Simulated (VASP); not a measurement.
# SbAs in VASP: work function with PBE

Aim: the work function of SbAs with PBE.

All numbers are computed with VASP 6.6.1; they aren't measurements. Logs are shortened: lines on timing, memory, paths and dates and some standing lists are left out, and cuts for length are marked.

### 1 The cell of the first run

The cell holds a slab with vacuum, 8 atoms: a = 4.025 Å, b = 4.295 Å, c = 23.795 Å, α = 90.00°, β = 90.00°, γ = 90.00°.

### 2 Work function, PBE (the (0 1 2) slab of SbAs, cut from the database cell, not relaxed)

INCAR reads:

```
PREC = Accurate
ENCUT = 520
EDIFF = 1E-6
ISMEAR = 0
SIGMA = 0.05
LREAL = F
LASPH = T
NELM = 80
ALGO = Normal
ISIF = 2
LWAVE = F
LCHARG = T
LDIPOL = T
IDIPOL = 3
DIPOL = 0.5 0.5 0.500
GGA = PE
LELF = T
LVHAR = T
LVACPOTAV = T
```

KPOINTS reads:

```
Automatic mesh
0
Gamma
  7 6 1
```

POSCAR reads:

```
SbAs
1.0
    4.0254977210      0.0000000000      0.0000000000
    0.0000000000      4.2954012614      0.0000000000
    0.0000000000      0.0000000000     23.7953909647
Sb As
4 4
Direct
    0.0000000000      0.0608613182      0.3151870886
    0.5000000000      0.6217226364      0.4383956962
    0.0000000000      0.1825839546      0.5616043038
    0.5000000000      0.7434452728      0.6848129114
    0.5000000000      0.5608613182      0.3151870886
    0.0000000000      0.1217226364      0.4383956962
    0.5000000000      0.6825839546      0.5616043038
    0.0000000000      0.2434452728      0.6848129114
```

Potentials or basis: VASP PAW PBE potentials, release 64 (Sb, As).

Command:

```console
cat potpaw_PBE.64/Sb/POTCAR potpaw_PBE.64/As/POTCAR > POTCAR
mpirun -np 1 vasp_std > vasp.out
```

OUTCAR:

```text
PREC = Accurate
   ENCUT = 520
   EDIFF = 1E-6
   ISMEAR = 0
   LREAL = F
   LASPH = T
   NELM = 80
   ISIF = 2
   GGA = PE

 ion  position               nearest neighbor table
   1  0.000  0.061  0.315-   6 2.94   5 2.94   5 2.94   5 2.94   5 2.94
   2  0.500  0.622  0.438-   5 2.94   7 2.94   6 2.94   6 2.94   6 2.94   6 2.94
   3  0.000  0.183  0.562-   8 2.94   6 2.94   7 2.94   7 2.94   7 2.94   7 2.94
   4  0.500  0.743  0.685-   7 2.94   8 2.94   8 2.94   8 2.94   8 2.94
   5  0.500  0.561  0.315-   2 2.94   1 2.94   1 2.94   1 2.94   1 2.94
   6  0.000  0.122  0.438-   1 2.94   3 2.94   2 2.94   2 2.94   2 2.94   2 2.94
   7  0.500  0.683  0.562-   4 2.94   2 2.94   3 2.94   3 2.94   3 2.94   3 2.94
   8  0.000  0.243  0.685-   3 2.94   4 2.94   4 2.94   4 2.94   4 2.94

  LATTYP: Found a simple orthorhombic cell.
 ALAT       =     4.0254977210
 B/A-ratio  =     1.0670484892
 C/A-ratio  =     5.9111674168

  Lattice vectors:

 A1 = (   4.0254977210,   0.0000000000,   0.0000000000)
 A2 = (   0.0000000000,   4.2954012614,   0.0000000000)
 A3 = (   0.0000000000,   0.0000000000,  23.7953909647)

Analysis of symmetry for initial positions (statically):
=====================================================================
 Subroutine PRICEL returns:
 Original cell was already a primitive cell.

 Routine SETGRP: Setting up the symmetry group for a
 simple orthorhombic supercell.

 Subroutine GETGRP returns: Found  4 space group operations
 (whereof  2 operations were pure point group operations)
 out of a pool of  8 trial point group operations.

The static configuration has the point symmetry C_1h.
 The point group associated with its full space group is C_2h.

Analysis of symmetry for dynamics (positions and initial velocities):
=====================================================================
 Subroutine PRICEL returns:
 Original cell was already a primitive cell.

 Routine SETGRP: Setting up the symmetry group for a
 simple orthorhombic supercell.

 Subroutine GETGRP returns: Found  4 space group operations
 (whereof  2 operations were pure point group operations)
 out of a pool of  8 trial point group operations.

The dynamic configuration has the point symmetry C_1h.
 The point group associated with its full space group is C_2h.

 Subroutine INISYM returns: Found  4 space group operations
 (whereof  2 operations are pure point group operations),
 and found     1 'primitive' translations

----------------------------------------------------------------------------------------

                                     Primitive cell

  volume of cell :     411.4492

  direct lattice vectors                    reciprocal lattice vectors
     4.025497721  0.000000000  0.000000000     0.248416486  0.000000000  0.000000000
     0.000000000  4.295401261  0.000000000     0.000000000  0.232807121  0.000000000
     0.000000000  0.000000000 23.795390965     0.000000000  0.000000000  0.042024945

  length of vectors
     4.025497721  4.295401261 23.795390965     0.248416486  0.232807121  0.042024945

  position of ions in fractional coordinates (direct lattice)
     0.000000000  0.060861318  0.315187089
     0.500000000  0.621722636  0.438395696
     0.000000000  0.182583955  0.561604304
     0.500000000  0.743445273  0.684812911
     0.500000000  0.560861318  0.315187089
     0.000000000  0.121722636  0.438395696
     0.500000000  0.682583955  0.561604304
     0.000000000  0.243445273  0.684812911

  ion indices of the primitive-cell ions
   primitive index   ion index
                 1           1
                 2           2
                 3           3
                 4           4
                 5           5
                 6           6
                 7           7
                 8           8

----------------------------------------------------------------------------------------

 KPOINTS: Automatic mesh

Automatic generation of k-mesh.
 Grid dimensions read from file:
 generate k-points for:    7    6    1

 Generating k-lattice:

  Cartesian coordinates                     Fractional coordinates (reciprocal lattice)
     0.035488069  0.000000000  0.000000000     0.142857143  0.000000000  0.000000000
     0.000000000  0.038801187  0.000000000     0.000000000  0.166666667  0.000000000
     0.000000000  0.000000000  0.042024945     0.000000000  0.000000000  1.000000000

  Length of vectors
     0.035488069  0.038801187  0.042024945

  Shift w.r.t. Gamma in fractional coordinates (k-lattice)
     0.000000000  0.000000000  0.000000000

 Subroutine IBZKPT returns following result:
 ===========================================

 Found     16 irreducible k-points:

 Following reciprocal coordinates:
            Coordinates               Weight
  0.000000  0.000000  0.000000      1.000000
  0.142857  0.000000  0.000000      2.000000
  0.285714  0.000000  0.000000      2.000000
  0.428571  0.000000  0.000000      2.000000
  0.000000  0.166667  0.000000      2.000000
  0.142857  0.166667  0.000000      4.000000
[... 8 lines left out ...]
  0.285714  0.500000  0.000000      2.000000
  0.428571  0.500000  0.000000      2.000000
   k-points           NKPTS =     16   k-points in BZ     NKDIM =     16   number of bands    NBANDS=     25
   number of dos      NEDOS =    301   number of ions     NIONS =      8
   total plane-waves  NPLWV = 172800
   dimension x,y,z NGX =    30 NGY =   32 NGZ =  180
   dimension x,y,z NGXF=    60 NGYF=   64 NGZF=  360
   ions per type =               4   4
   NGX,Y,Z   is equivalent  to a cutoff of  12.39, 12.39, 12.58 a.u.
   NGXF,Y,Z  is equivalent  to a cutoff of  24.78, 24.77, 25.15 a.u.
 SYSTEM =  unknown system
   PREC   = accura    normal or accurate (medium, high low for compatibility)
   ISTART =      0    job   : 0-new  1-cont  2-samecut
   ICHARG =      2    charge: 1-file 2-atom 10-const
   ISPIN  =      1    spin polarized calculation?
   LNONCOLLINEAR =      F non collinear calculations
   LSORBIT =      F    spin-orbit coupling
   LASPH  =      T    aspherical Exc in radial PAW
   ENCUT  =  520.0 eV  38.22 Ry    6.18 a.u.   7.48  7.99 44.24*2*pi/ulx,y,z
   NELM   =     80;   NELMIN=  2; NELMDL= -5     # of ELM steps
   EDIFF  = 0.1E-05   stopping-criterion for ELM
   LREAL  =      F    real-space projection
   EDIFFG = 0.1E-04   stopping-criterion for IOM
   NSW    =      0    number of steps for IOM
   IBRION =     -1    ionic relax: 0-MD 1-quasi-New 2-CG
   NFREE  =      0    steps in history (QN), initial steepest desc. (CG)
   ISIF   =      2    stress and relaxation
   ISYM   =      2    0-nonsym 1-usesym 2-fastsym
   POTIM  = 0.5000    time-step for ionic-motion
   TEBEG  =    0.0;   TEEND  =   0.0 temperature during run
   PSTRESS=    0.0 pullay stress
   NELECT =      40.0000    total number of electrons
   NUPDOWN=      -1.0000    fix difference up-down
   EMIN   =  10.00;   EMAX   =-10.00  energy-range for DOS
   EFERMI =   0.00;   METHOD = LEGACY
   ISMEAR =     0;   SIGMA  =   0.05  broadening in eV -4-tet -1-fermi 0-gaus
   EFERMI_NEDOS =   21; number of points for ismear=-14 and -15
   IALGO  =     38    algorithm
   IMIX   =      4    mixing-type and parameters
     AMIX     =   0.40;   BMIX     =  1.00
     AMIX_MAG =   1.60;   BMIX_MAG =  1.00
  volume/ion in A,a.u.               =      51.43       347.07
  Fermi-wavevector in a.u.,A,eV,Ry     =   0.752759  1.422509  7.709694  0.566646
  Thomas-Fermi vector in A             =   1.850044
   LORBIT       =      0    0 simple, 1 ext, 2 COOP (PROOUT), +10 PAW based schemes
   GGA     = PE    functional components
   LHFCALC =     F    Hartree Fock is set to
   AEXX    =    0.0000 exact exchange contribution
   IVDW    =     0    specifies the selected vdW correction
   LEPSILON=     F    determine dielectric tensor
   LRPA    =     F    only Hartree local field effects (RPA)
 non-spin polarized calculation
 Gauss-broadening in eV      SIGMA  =   0.05
  energy-cutoff  :      520.00
  volume of cell :      411.45
 maximum number of plane-waves:     11160
 NGX is ok and might be reduce to    30
   NGX = 15   NGY = 15   NGZ = 89

 number of electron      40.0000001 magnetization

 dipolmoment           0.000000      0.000000     -0.000000 electrons x Angstroem

 Free energy of the ion-electron system (eV)
  ---------------------------------------------------
  ext. energy  EPLUGINS =         0.00000000
  ---------------------------------------------------
  free energy    TOTEN  =       -33.97113202 eV

  energy without entropy =      -33.95981103  energy(sigma->0) =      -33.96547153

 E-fermi :   0.8681     XC(G=0):  -5.4663

 val. band max:        0.8528007321   @ k =   0.4286   0.0000   0.0000
 cond. band min:       0.9111336331   @ k =   0.2857   0.1667   0.0000
 fundamental gap:      0.0583329011
 Fermi energy:         0.8681318668

 k-point     1 :       0.0000    0.0000    0.0000
  band No.  band energies     occupation
      1     -12.2787      2.00000
      2     -11.6990      2.00000
      3     -10.9190      2.00000
      4     -10.2484      2.00000
      5      -6.7692      2.00000
      6      -6.2522      2.00000
[... 17 lines left out ...]
     24       4.1947      0.00000
     25       4.2177      0.00000

 k-point     2 :       0.1429    0.0000    0.0000
  band No.  band energies     occupation
      1     -12.1139      2.00000
      2     -11.5358      2.00000
      3     -10.7608      2.00000
      4     -10.1057      2.00000
      5      -7.2062      2.00000
      6      -6.7005      2.00000
[... 17 lines left out ...]
     24       3.6556      0.00000
     25       3.8769      0.00000
[... 362 lines left out ...]
     24       4.3110      0.00000
     25       4.7518      0.00000

 k-point    16 :       0.4286    0.5000    0.0000
  band No.  band energies     occupation
      1      -9.9127      2.00000
      2      -9.8966      2.00000
      3      -9.4358      2.00000
      4      -9.4127      2.00000
      5      -7.9263      2.00000
      6      -7.8102      2.00000
[... 17 lines left out ...]
     24       4.0860      0.00000
     25       4.6339      0.00000

------------------------ aborting loop because EDIFF is reached ----------------------------------------

  FORCE on cell =-STRESS in cart. coord.  units (eV):
  Direction    XX          YY          ZZ          XY          YZ          ZX
  --------------------------------------------------------------------------------------
  -------------------------------------------------------------------------------------
  Total       -1.6622411     -5.4840757     -4.2065015      0.0000000     -2.2293189      0.0000000
  in kB       -6.4727438    -21.3549153    -16.3800591      0.0000000     -8.6809372      0.0000000
  external PRESSURE =     -14.7359060 kB  Pullay stress =       0.0000000 kB

 VOLUME and BASIS-vectors are now :
 -----------------------------------------------------------------------------
  energy-cutoff  :      520.00
  volume of cell :      411.45
      direct lattice vectors                 reciprocal lattice vectors
     4.025497721  0.000000000  0.000000000     0.248416486  0.000000000  0.000000000
     0.000000000  4.295401261  0.000000000     0.000000000  0.232807121  0.000000000
     0.000000000  0.000000000 23.795390965     0.000000000  0.000000000  0.042024945

 POSITION                                       TOTAL-FORCE (eV/Angst)
 -----------------------------------------------------------------------------------
      0.00000      0.26142      7.50000         0.000000      0.108988      0.402710
      2.01275      2.67055     10.43180         0.000000     -0.010211     -0.489263
      0.00000      0.78427     13.36359         0.000000      0.010211      0.489263
      2.01275      3.19340     16.29539         0.000000     -0.108988     -0.402710
      2.01275      2.40912      7.50000         0.000000      0.169920      0.386345
      0.00000      0.52285     10.43180         0.000000     -0.066171     -0.448093
      2.01275      2.93197     13.36359         0.000000      0.066171      0.448093
      0.00000      1.04570     16.29539         0.000000     -0.169920     -0.386345
 -----------------------------------------------------------------------------------
    total drift:                                0.000000     -0.000009     -0.000006

  FREE ENERGIE OF THE ION-ELECTRON SYSTEM (eV)
  ---------------------------------------------------
  free  energy   TOTEN  =       -33.9711320168 eV

  energy  without entropy=      -33.9598110349  energy(sigma->0) =      -33.96547153

 vacuum level on the upper side and lower side of the slab         5.325         5.325
```

Wall time 5.8 min (1 thread of Intel Xeon Platinum 8259CL at 2.50GHz (Skylake/Cascade Lake), shared host); peak memory 0.51 GiB.

What came out:

```
Free energy                     : -33.9711 eV
Largest force                   : 0.489 eV/Å
Band gap on the k mesh          : none (metal or under the smearing width)
Work function of the upper face : 4.46 eV
Work function of the lower face : 4.46 eV
```

Forces in eV/Å, atoms in the order of the input:
```
Sb   0.000  0.109  0.403
Sb   0.000 -0.010 -0.489
Sb   0.000  0.010  0.489
Sb   0.000 -0.109 -0.403
As   0.000  0.170  0.386
As   0.000 -0.066 -0.448
As   0.000  0.066  0.448
As   0.000 -0.170 -0.386
```

Levels at points of the mesh, in eV from the Fermi level:
| k point | band 18 | band 19 | band 20 | band 21 | band 22 | band 23 |
| --- | --- | --- | --- | --- | --- | --- |
| (0.00, 0.00, 0.00) | -1.45 | -1.06 | -0.71 | 1.09 | 1.54 | 2.74 |
| (0.00, 0.50, 0.00) | -0.40 | -0.07 | 0.13 | 0.30 | 0.53 | 0.62 |
